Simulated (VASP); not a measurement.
# VClO (Pmmn) in VASP: relaxation of the atoms with PBEsol+U

Aim: the relaxation of the atoms of VClO with PBEsol+U.

Program: VASP 6.6.1. These are calculated values, not measurements. Logs are shortened: lines on timing, memory, paths and dates and some standing lists are left out, and cuts for length are marked.

**1. The crystal as given**

The structure is orthorhombic, space group Pmmn (No. 59). Conventional cell: a = 3.328 Å, b = 3.783 Å, c = 8.349 Å, α = 90.00°, β = 90.00°, γ = 90.00°. V (site symmetry mm2) has 4 O at 1.98 to 2.09 Å as nearest neighbours. Around Cl (site symmetry mm2) lie 2 V at 2.38 Å. O (site symmetry mm2) is surrounded by 4 V at 1.98 to 2.09 Å.

The cell is a database's computed one.

**2. Relaxation of the atoms, PBEsol+U, collinear spin, typed start**

The input, INCAR:

```
PREC = Accurate
ENCUT = 520
EDIFF = 1E-7
ISMEAR = 0
SIGMA = 0.01
LREAL = Auto
LASPH = T
NELM = 150
ALGO = Normal
ISIF = 2
LWAVE = F
LCHARG = F
ISPIN = 2
MAGMOM = 1.6 1.6 -1.6 -1.6 1.6 1.6 -1.6 -1.6 1.6 1.6 -1.6 -1.6 1.6 1.6 -1.6 -1.6 0 0 0 0 0 0 0 0 0 0 0 0 0 0 0 0 0 0 0 0 0 0 0 0 0 0 0 0 0 0 0 0
LORBIT = 11
LMAXMIX = 4
LDAU = T
LDAUTYPE = 2
LDAUL = 2 -1 -1
LDAUU = 5 0 0
LDAUJ = 0 0 0
LDAUPRINT = 1
GGA = PS
IBRION = 2
NSW = 80
EDIFFG = -0.025
NCORE = 4
```

The input, KPOINTS:

```
regular mesh
0
Gamma
  1 1 1
```

The input, POSCAR:

```
VClO
1.0
    6.6569483600      7.5653300700      0.0000000000
   -6.6569483600      7.5653300700      0.0000000000
    0.0000000000      0.0000000000      8.3486129000
V Cl O
16 16 16
Direct
    0.1250000000      0.3750000000      0.1098370000
    0.3750000000      0.1250000000      0.1098370000
    0.1250000000      0.1250000000      0.8901630000
    0.3750000000      0.3750000000      0.8901630000
    0.1250000000      0.8750000000      0.1098370000
    0.3750000000      0.6250000000      0.1098370000
    0.1250000000      0.6250000000      0.8901630000
    0.3750000000      0.8750000000      0.8901630000
    0.6250000000      0.3750000000      0.1098370000
    0.8750000000      0.1250000000      0.1098370000
    0.6250000000      0.1250000000      0.8901630000
    0.8750000000      0.3750000000      0.8901630000
    0.6250000000      0.8750000000      0.1098370000
    0.8750000000      0.6250000000      0.1098370000
    0.6250000000      0.6250000000      0.8901630000
    0.8750000000      0.8750000000      0.8901630000
    0.0000000000      0.2500000000      0.6863950000
    0.2500000000      0.0000000000      0.6863950000
    0.0000000000      0.0000000000      0.3136050000
    0.2500000000      0.2500000000      0.3136050000
    0.0000000000      0.7500000000      0.6863950000
    0.2500000000      0.5000000000      0.6863950000
    0.0000000000      0.5000000000      0.3136050000
    0.2500000000      0.7500000000      0.3136050000
    0.5000000000      0.2500000000      0.6863950000
    0.7500000000      0.0000000000      0.6863950000
    0.5000000000      0.0000000000      0.3136050000
    0.7500000000      0.2500000000      0.3136050000
    0.5000000000      0.7500000000      0.6863950000
    0.7500000000      0.5000000000      0.6863950000
    0.5000000000      0.5000000000      0.3136050000
    0.7500000000      0.7500000000      0.3136050000
    0.0000000000      0.0000000000      0.9592430000
    0.2500000000      0.2500000000      0.9592430000
    0.0000000000      0.2500000000      0.0407570000
    0.2500000000      0.0000000000      0.0407570000
    0.0000000000      0.5000000000      0.9592430000
    0.2500000000      0.7500000000      0.9592430000
    0.0000000000      0.7500000000      0.0407570000
    0.2500000000      0.5000000000      0.0407570000
    0.5000000000      0.0000000000      0.9592430000
    0.7500000000      0.2500000000      0.9592430000
    0.5000000000      0.2500000000      0.0407570000
    0.7500000000      0.0000000000      0.0407570000
    0.5000000000      0.5000000000      0.9592430000
    0.7500000000      0.7500000000      0.9592430000
    0.5000000000      0.7500000000      0.0407570000
    0.7500000000      0.5000000000      0.0407570000
```

Potentials or basis: VASP PAW PBE potentials, release 64 (V_sv, Cl, O).

Launch:

```
$ cat potpaw_PBE.64/V_sv/POTCAR potpaw_PBE.64/Cl/POTCAR potpaw_PBE.64/O/POTCAR > POTCAR
$ mpirun -np 8 vasp_gam > vasp.out
```

OUTCAR:

```text
PREC = Accurate
   ENCUT = 520
   EDIFF = 1E-7
   ISMEAR = 0
   LREAL = Auto
   LASPH = T
   NELM = 150
   ISIF = 2
   ISPIN = 2
   LORBIT = 11
   GGA = PS
   IBRION = 2
   NSW = 80
   EDIFFG = -0.025

 ion  position               nearest neighbor table
   1  0.125  0.375  0.110-  35 1.98  40 1.98  37 2.09  34 2.09  20 2.38  23 2.38
   2  0.375  0.125  0.110-  36 1.98  43 1.98  41 2.09  34 2.09  20 2.38  27 2.38
   3  0.125  0.125  0.890-  33 1.98  34 1.98  35 2.09  36 2.09  17 2.38  18 2.38
   4  0.375  0.375  0.890-  34 1.98  45 1.98  43 2.09  40 2.09  22 2.38  25 2.38
   5  0.125  0.875  0.110-  36 1.98  39 1.98  38 2.09  33 2.09  19 2.38  24 2.38
   6  0.375  0.625  0.110-  40 1.98  47 1.98  45 2.09  38 2.09  24 2.38  31 2.38
[... 8 lines left out ...]
  15  0.625  0.625  0.890-  45 1.98  46 1.98  47 2.09  48 2.09  29 2.38  30 2.38
  16  0.875  0.875  0.890-  33 1.98  46 1.98  44 2.09  39 2.09  21 2.38  26 2.38
  17  0.000  0.250  0.686-   3 2.38  12 2.38
[... 17 lines left out ...]
  35  0.000  0.250  0.041-   1 1.98  10 1.98   3 2.09  12 2.09
  36  0.250  0.000  0.041-   2 1.98   5 1.98   3 2.09   8 2.09
  37  0.000  0.500  0.959-   7 1.98  12 1.98   1 2.09  14 2.09
  38  0.250  0.750  0.959-   7 1.98   8 1.98   5 2.09   6 2.09
[... 8 lines left out ...]
  47  0.500  0.750  0.041-   6 1.98  13 1.98   8 2.09  15 2.09
  48  0.750  0.500  0.041-   9 1.98  14 1.98  12 2.09  15 2.09

  LATTYP: Found a base centered orthorhombic cell.
 ALAT       =    13.3138967200
 B/A-ratio  =     1.1364561749
 C/A-ratio  =     0.6270600618

  Lattice vectors:

 A1 = (   6.6569483600,  -7.5653300700,   0.0000000000)
 A2 = (   6.6569483600,   7.5653300700,   0.0000000000)
 A3 = (   0.0000000000,   0.0000000000,   8.3486129000)

Analysis of symmetry for initial positions (statically):
=====================================================================
 Subroutine PRICEL returns following result:

  LATTYP: Found a simple orthorhombic cell.
 ALAT       =     3.3284741800
 B/A-ratio  =     1.1364561749
 C/A-ratio  =     2.5082402472
[... 12 lines left out ...]
 Subroutine GETGRP returns: Found  8 space group operations
 (whereof  4 operations were pure point group operations)
 out of a pool of  8 trial point group operations.

The static configuration has the point symmetry C_2v.
 The point group associated with its full space group is D_2h.

[... 1213 lines left out ...]
  o =  0.0380  v =  1.0000  0.0000  0.0000  0.0000  0.0000  0.0000  0.0000  0.0000  0.0000  0.0000      0.0000  0.0000  0.0000  0.0000  0.0000  0.0000  0.0000  0.0000  0.0000  0.0000
  o =  0.0717  v =  0.0000 -1.0000  0.0000  0.0000 -0.0000  0.0000  0.0000  0.0000  0.0000  0.0000      0.0000  0.0000  0.0000  0.0000  0.0000  0.0000  0.0000  0.0000  0.0000  0.0000
  o =  0.0926  v =  0.0000  0.0000  0.0000  0.0000  0.0000  0.0000  1.0000 -0.0000  0.0000 -0.0000      0.0000  0.0000  0.0000  0.0000  0.0000  0.0000  0.0000  0.0000  0.0000  0.0000
  o =  0.1570  v =  0.0000 -0.0000  0.0000 -1.0000  0.0000  0.0000  0.0000  0.0000  0.0000  0.0000      0.0000  0.0000  0.0000  0.0000  0.0000  0.0000  0.0000  0.0000  0.0000  0.0000
  o =  0.1750  v =  0.0000  0.0000 -0.4088 -0.0000 -0.9126  0.0000  0.0000  0.0000  0.0000  0.0000      0.0000  0.0000  0.0000  0.0000  0.0000  0.0000  0.0000  0.0000  0.0000  0.0000
  o =  0.1946  v =  0.0000  0.0000  0.0000  0.0000  0.0000  0.0000  0.0000 -0.0000 -1.0000 -0.0000      0.0000  0.0000  0.0000  0.0000  0.0000  0.0000  0.0000  0.0000  0.0000  0.0000
  o =  0.2211  v =  0.0000  0.0000  0.0000  0.0000  0.0000  0.0000  0.0000  0.2740 -0.0000  0.9617      0.0000  0.0000  0.0000  0.0000  0.0000  0.0000  0.0000  0.0000  0.0000  0.0000
  o =  0.9272  v =  0.0000  0.0000  0.0000  0.0000  0.0000  0.0000 -0.0000  0.9617  0.0000 -0.2740      0.0000  0.0000  0.0000  0.0000  0.0000  0.0000  0.0000  0.0000  0.0000  0.0000
  o =  0.9337  v =  0.0000  0.0000  0.0000  0.0000  0.0000  1.0000  0.0000  0.0000  0.0000  0.0000      0.0000  0.0000  0.0000  0.0000  0.0000  0.0000  0.0000  0.0000  0.0000  0.0000

 number of electron     415.9999808 magnetization      -0.0000000

 Free energy of the ion-electron system (eV)
  ---------------------------------------------------
  ext. energy  EPLUGINS =         0.00000000
  ---------------------------------------------------
  free energy    TOTEN  =      -310.19094486 eV

  energy without entropy =     -310.19094486  energy(sigma->0) =     -310.19094486

 E-fermi :   2.3502     XC(G=0):  -9.5617

 val. band max:        2.1940086979   @ k =   0.0000   0.0000   0.0000
 cond. band min:       4.7350116810   @ k =   0.0000   0.0000   0.0000
 fundamental gap:      2.5410029831
 Fermi energy:         2.3502103938

 spin component 1

 k-point     1 :       0.0000    0.0000    0.0000
  band No.  band energies     occupation
      1     -62.2393      1.00000
      2     -62.2383      1.00000
      3     -62.2367      1.00000
      4     -62.2367      1.00000
      5     -62.2367      1.00000
      6     -62.2367      1.00000
[... 212 lines left out ...]
    219       6.0786      0.00000
    220       6.0786      0.00000
 Fermi energy:         2.3502103938

 spin component 2

 k-point     1 :       0.0000    0.0000    0.0000
  band No.  band energies     occupation
      1     -62.2393      1.00000
      2     -62.2383      1.00000
      3     -62.2367      1.00000
      4     -62.2367      1.00000
      5     -62.2367      1.00000
      6     -62.2367      1.00000
[... 212 lines left out ...]
    219       6.0786      0.00000
    220       6.0786      0.00000
 [bands above 220 left out]

------------------------ aborting loop because EDIFF is reached ----------------------------------------

  FORCE on cell =-STRESS in cart. coord.  units (eV):
  Direction    XX          YY          ZZ          XY          YZ          ZX
  --------------------------------------------------------------------------------------
  -------------------------------------------------------------------------------------
  Total        6.4476896     17.7980155      0.2830551      0.0000000      0.0000000      0.0000000
  in kB       12.2847781     33.9105453      0.5393046      0.0000000      0.0000000      0.0000000
  external PRESSURE =      15.5782093 kB  Pullay stress =       0.0000000 kB
[... 63 lines left out ...]
  FREE ENERGIE OF THE ION-ELECTRON SYSTEM (eV)
  ---------------------------------------------------
  free  energy   TOTEN  =      -310.1909448641 eV

  energy  without entropy=     -310.1909448641  energy(sigma->0) =     -310.19094486

 reached required accuracy - stopping structural energy minimisation

 total charge

# of ion       s       p       d       tot
------------------------------------------
    1        2.229   6.218   2.820  11.267
    2        2.229   6.218   2.820  11.267
    3        2.229   6.218   2.820  11.267
    4        2.229   6.218   2.820  11.267
    5        2.229   6.218   2.820  11.267
    6        2.229   6.218   2.820  11.267
[... 40 lines left out ...]
   47        1.551   3.520   0.000   5.071
   48        1.551   3.520   0.000   5.071
--------------------------------------------------
tot         85.922 212.305  45.125 343.351

 magnetization (x)

# of ion       s       p       d       tot
------------------------------------------
    1        0.013   0.014   1.887   1.914
    2        0.013   0.014   1.887   1.914
    3       -0.013  -0.014  -1.887  -1.914
    4       -0.013  -0.014  -1.887  -1.914
    5        0.013   0.014   1.887   1.914
    6        0.013   0.014   1.887   1.914
[... 40 lines left out ...]
   47       -0.001  -0.006   0.000  -0.008
   48       -0.001  -0.006   0.000  -0.008
--------------------------------------------------
tot          0.000   0.000   0.000   0.000
```

Run time: 6.9 min. Hardware: 8 MPI ranks of AMD EPYC 7R13 (Zen 3), shared host; peak memory 0.28 GiB.

Results:

```
Free energy                                           : -310.1909 eV
Energy gained by relaxing                             : 2.3 meV/atom
Ionic steps                                           : 7
Pressure after relaxing                               : 1.6 GPa
Band gap on the k mesh                                : 2.54 eV
Net moment                                            : 0.00 μB per cell
Site moments                                          : V +1.91, -1.91; Cl +0.02, -0.02; O +0.01, -0.01 μB
Valence electrons inside the program's atomic spheres : V 11.27; Cl 5.12; O 5.07
```

The path:
| step | energy change (eV) | largest force (eV/Å) | pressure (GPa) |
| --- | --- | --- | --- |
| 1 | 0.0000 | 0.2486 | 3.20 |
| 2 | -0.0589 | 0.1713 | 2.67 |
| 3 | -0.0963 | 0.0885 | 1.82 |
| 4 | -0.1038 | 0.0524 | 1.72 |
| 5 | -0.1070 | 0.0573 | 1.60 |
| 6 | -0.1075 | 0.0421 | 1.54 |
| 7 | -0.1083 | 0.0009 | 1.56 |

Final structure:
```cif
data_structure
_symmetry_space_group_name_H-M 'P 1'
_symmetry_Int_Tables_number 1
_cell_length_a 10.0772
_cell_length_b 10.0772
_cell_length_c 8.3486
_cell_angle_alpha 90.000
_cell_angle_beta 90.000
_cell_angle_gamma 82.691
_cell_volume 840.91
loop_
_atom_site_label
_atom_site_type_symbol
_atom_site_fract_x
_atom_site_fract_y
_atom_site_fract_z
_atom_site_occupancy
V1 V 0.12500 0.37500 0.11237 1
V2 V 0.37500 0.12500 0.11237 1
V3 V 0.12500 0.12500 0.88763 1
V4 V 0.37500 0.37500 0.88763 1
V5 V 0.12500 0.87500 0.11237 1
V6 V 0.37500 0.62500 0.11237 1
V7 V 0.12500 0.62500 0.88763 1
V8 V 0.37500 0.87500 0.88763 1
V9 V 0.62500 0.37500 0.11237 1
V10 V 0.87500 0.12500 0.11237 1
V11 V 0.62500 0.12500 0.88763 1
V12 V 0.87500 0.37500 0.88763 1
V13 V 0.62500 0.87500 0.11237 1
V14 V 0.87500 0.62500 0.11237 1
V15 V 0.62500 0.62500 0.88763 1
V16 V 0.87500 0.87500 0.88763 1
Cl1 Cl 0.00000 0.25000 0.68131 1
Cl2 Cl 0.25000 0.00000 0.68131 1
Cl3 Cl 0.00000 0.00000 0.31869 1
Cl4 Cl 0.25000 0.25000 0.31869 1
Cl5 Cl 0.00000 0.75000 0.68131 1
Cl6 Cl 0.25000 0.50000 0.68131 1
Cl7 Cl 0.00000 0.50000 0.31869 1
Cl8 Cl 0.25000 0.75000 0.31869 1
Cl9 Cl 0.50000 0.25000 0.68131 1
Cl10 Cl 0.75000 0.00000 0.68131 1
Cl11 Cl 0.50000 0.00000 0.31869 1
Cl12 Cl 0.75000 0.25000 0.31869 1
Cl13 Cl 0.50000 0.75000 0.68131 1
Cl14 Cl 0.75000 0.50000 0.68131 1
Cl15 Cl 0.50000 0.50000 0.31869 1
Cl16 Cl 0.75000 0.75000 0.31869 1
O1 O 0.00000 0.00000 0.95877 1
O2 O 0.25000 0.25000 0.95877 1
O3 O 0.00000 0.25000 0.04123 1
O4 O 0.25000 0.00000 0.04123 1
O5 O 0.00000 0.50000 0.95877 1
O6 O 0.25000 0.75000 0.95877 1
O7 O 0.00000 0.75000 0.04123 1
O8 O 0.25000 0.50000 0.04123 1
O9 O 0.50000 0.00000 0.95877 1
O10 O 0.75000 0.25000 0.95877 1
O11 O 0.50000 0.25000 0.04123 1
O12 O 0.75000 0.00000 0.04123 1
O13 O 0.50000 0.50000 0.95877 1
O14 O 0.75000 0.75000 0.95877 1
O15 O 0.50000 0.75000 0.04123 1
O16 O 0.75000 0.50000 0.04123 1
```

Eigenvalues of the final occupation matrices:
| site | spin | trace | eigenvalues |
| --- | --- | --- | --- |
| site 1 d | 1 | 2.37 | 0.09 0.19 0.22 0.93 0.93 |
| site 1 d | 2 | 0.48 | 0.03 0.04 0.07 0.16 0.18 |
| site 2 d | 1 | 2.37 | 0.09 0.19 0.22 0.93 0.93 |
| site 2 d | 2 | 0.48 | 0.03 0.04 0.07 0.16 0.18 |
| site 3 d | 1 | 0.48 | 0.03 0.04 0.07 0.16 0.18 |
| site 3 d | 2 | 2.37 | 0.09 0.19 0.22 0.93 0.93 |
| site 4 d | 1 | 0.48 | 0.03 0.04 0.07 0.16 0.18 |
| site 4 d | 2 | 2.37 | 0.09 0.19 0.22 0.93 0.93 |
| site 5 d | 1 | 2.37 | 0.09 0.19 0.22 0.93 0.93 |
| site 5 d | 2 | 0.48 | 0.03 0.04 0.07 0.16 0.18 |
| site 6 d | 1 | 2.37 | 0.09 0.19 0.22 0.93 0.93 |
| site 6 d | 2 | 0.48 | 0.03 0.04 0.07 0.16 0.18 |

Caveat: the k mesh is coarse (spacing up to 0.75 Å⁻¹), so the values aren't converged; the PAW data sets were made with another functional, which shifts forces and pressure a little; an odd mesh through Γ misses points on the zone boundary, where band edges often lie; this functional lacks dispersion, which binds the layers, so the pressure and a relaxed spacing across them are unreliable.
